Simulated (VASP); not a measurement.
## Cs2AgBiBr6: pressure against volume scale, fitted and tested on a withheld row

System: Cs2AgBiBr6, 1 Bi, 2 Cs, 1 Ag and 6 Br in the cell, space group C2. From the study “Cs2AgBiBr6: structure and properties in VASP”.

Method: PBE with D3; plane waves and PAW (Bi_d, Cs_sv, Ag, Br) (VASP 6.6.1). Settings shared by all rows: PAW release PBE 64, 4×4×4 k-mesh, ENCUT 400 eV, ISMEAR 0, SIGMA 0.05 eV. Spin-orbit coupling is left out, and with elements this heavy it would split and shift bands near the edges, and it can change the kind of a small gap. No search among competing phases was made, and a listed structure need not be the one stable at ambient conditions. All values are for a static lattice at zero temperature.

The table, with one value held back:

```tsv
volume scale	pressure (GPa)
0.94	2.050
0.96	?
0.98	0.594
1	-0.020
1.02	-0.568
1.04	-1.056
1.06	-1.490
```

**Question.** Choose a law, fit it, and give the withheld pressure (volume scale = 0.96).

**Law.** The bulk modulus is B = −dP/d ln V, and it changes with volume, so the pressure is fitted as a parabola in u = ln(V/1). In symbols, P = c0 + c1 u + c2 u², with pressure in GPa.

**Fit.** Least squares on 6 rows gives c0 = -0.019685, c1 = -29.1835 and c2 = 68.5792.

```tsv
volume scale	u	computed	fit	computed − fit
0.94	-0.061875	2.050	2.0486	0.0014
0.98	-0.020203	0.594	0.5979	-0.0039
1	0	-0.020	-0.0197	-0.0003
1.02	0.019803	-0.568	-0.5707	0.0027
1.04	0.039221	-1.056	-1.0588	0.0028
1.06	0.058269	-1.490	-1.4873	-0.0027
```

At V = 1, where u = 0, the slope gives B = −dP/d ln V = 29.2 GPa. The fit crosses zero pressure at u = -6.7e-4, V = 0.9993.

Shape and fractional positions are held, so this modulus can lie above that of a cell free to relax.

**Prediction.** At volume scale = 0.96, u = -0.040822, so the law predicts 1.2859 GPa. The computed value is 1.281 GPa, 0.0049 below the prediction (0.4 % of it). The row lies between fitted rows, so this is an interpolation. The miss is 1.9 times the rms residual of the fit, 0.0026.

Wall times in the study that this comes from, which may hold more runs than are used here (VASP, SCF, PBE with dispersion, Cs2AgBiBr6, 10 atoms, k-mesh 4×4×4, cutoff 400 eV): 7 runs, 1.7 to 3.4 min each, on 4 MPI ranks of AMD EPYC 7R43 (Zen 3), shared host.

[Lines on the potential files, build, host, timing and source positions are cut from VASP's logs without a mark.]

[Logs are printed without paths, hosts, clocks, repeated set-up lines and the standing remarks that a program may print on its own settings, such as how far it seeks lower states.]

[Hosts, paths, dates, database ids (printed as entryN), source tags and the programs' standing remarks are cut or masked in the printed files.]

[A measured line is paired with the nearest computed mode of its activity, which favours agreement.]

[In band tables of VASP the shares of atoms and orbitals are scaled to a sum of 1 inside the atoms' spheres.]
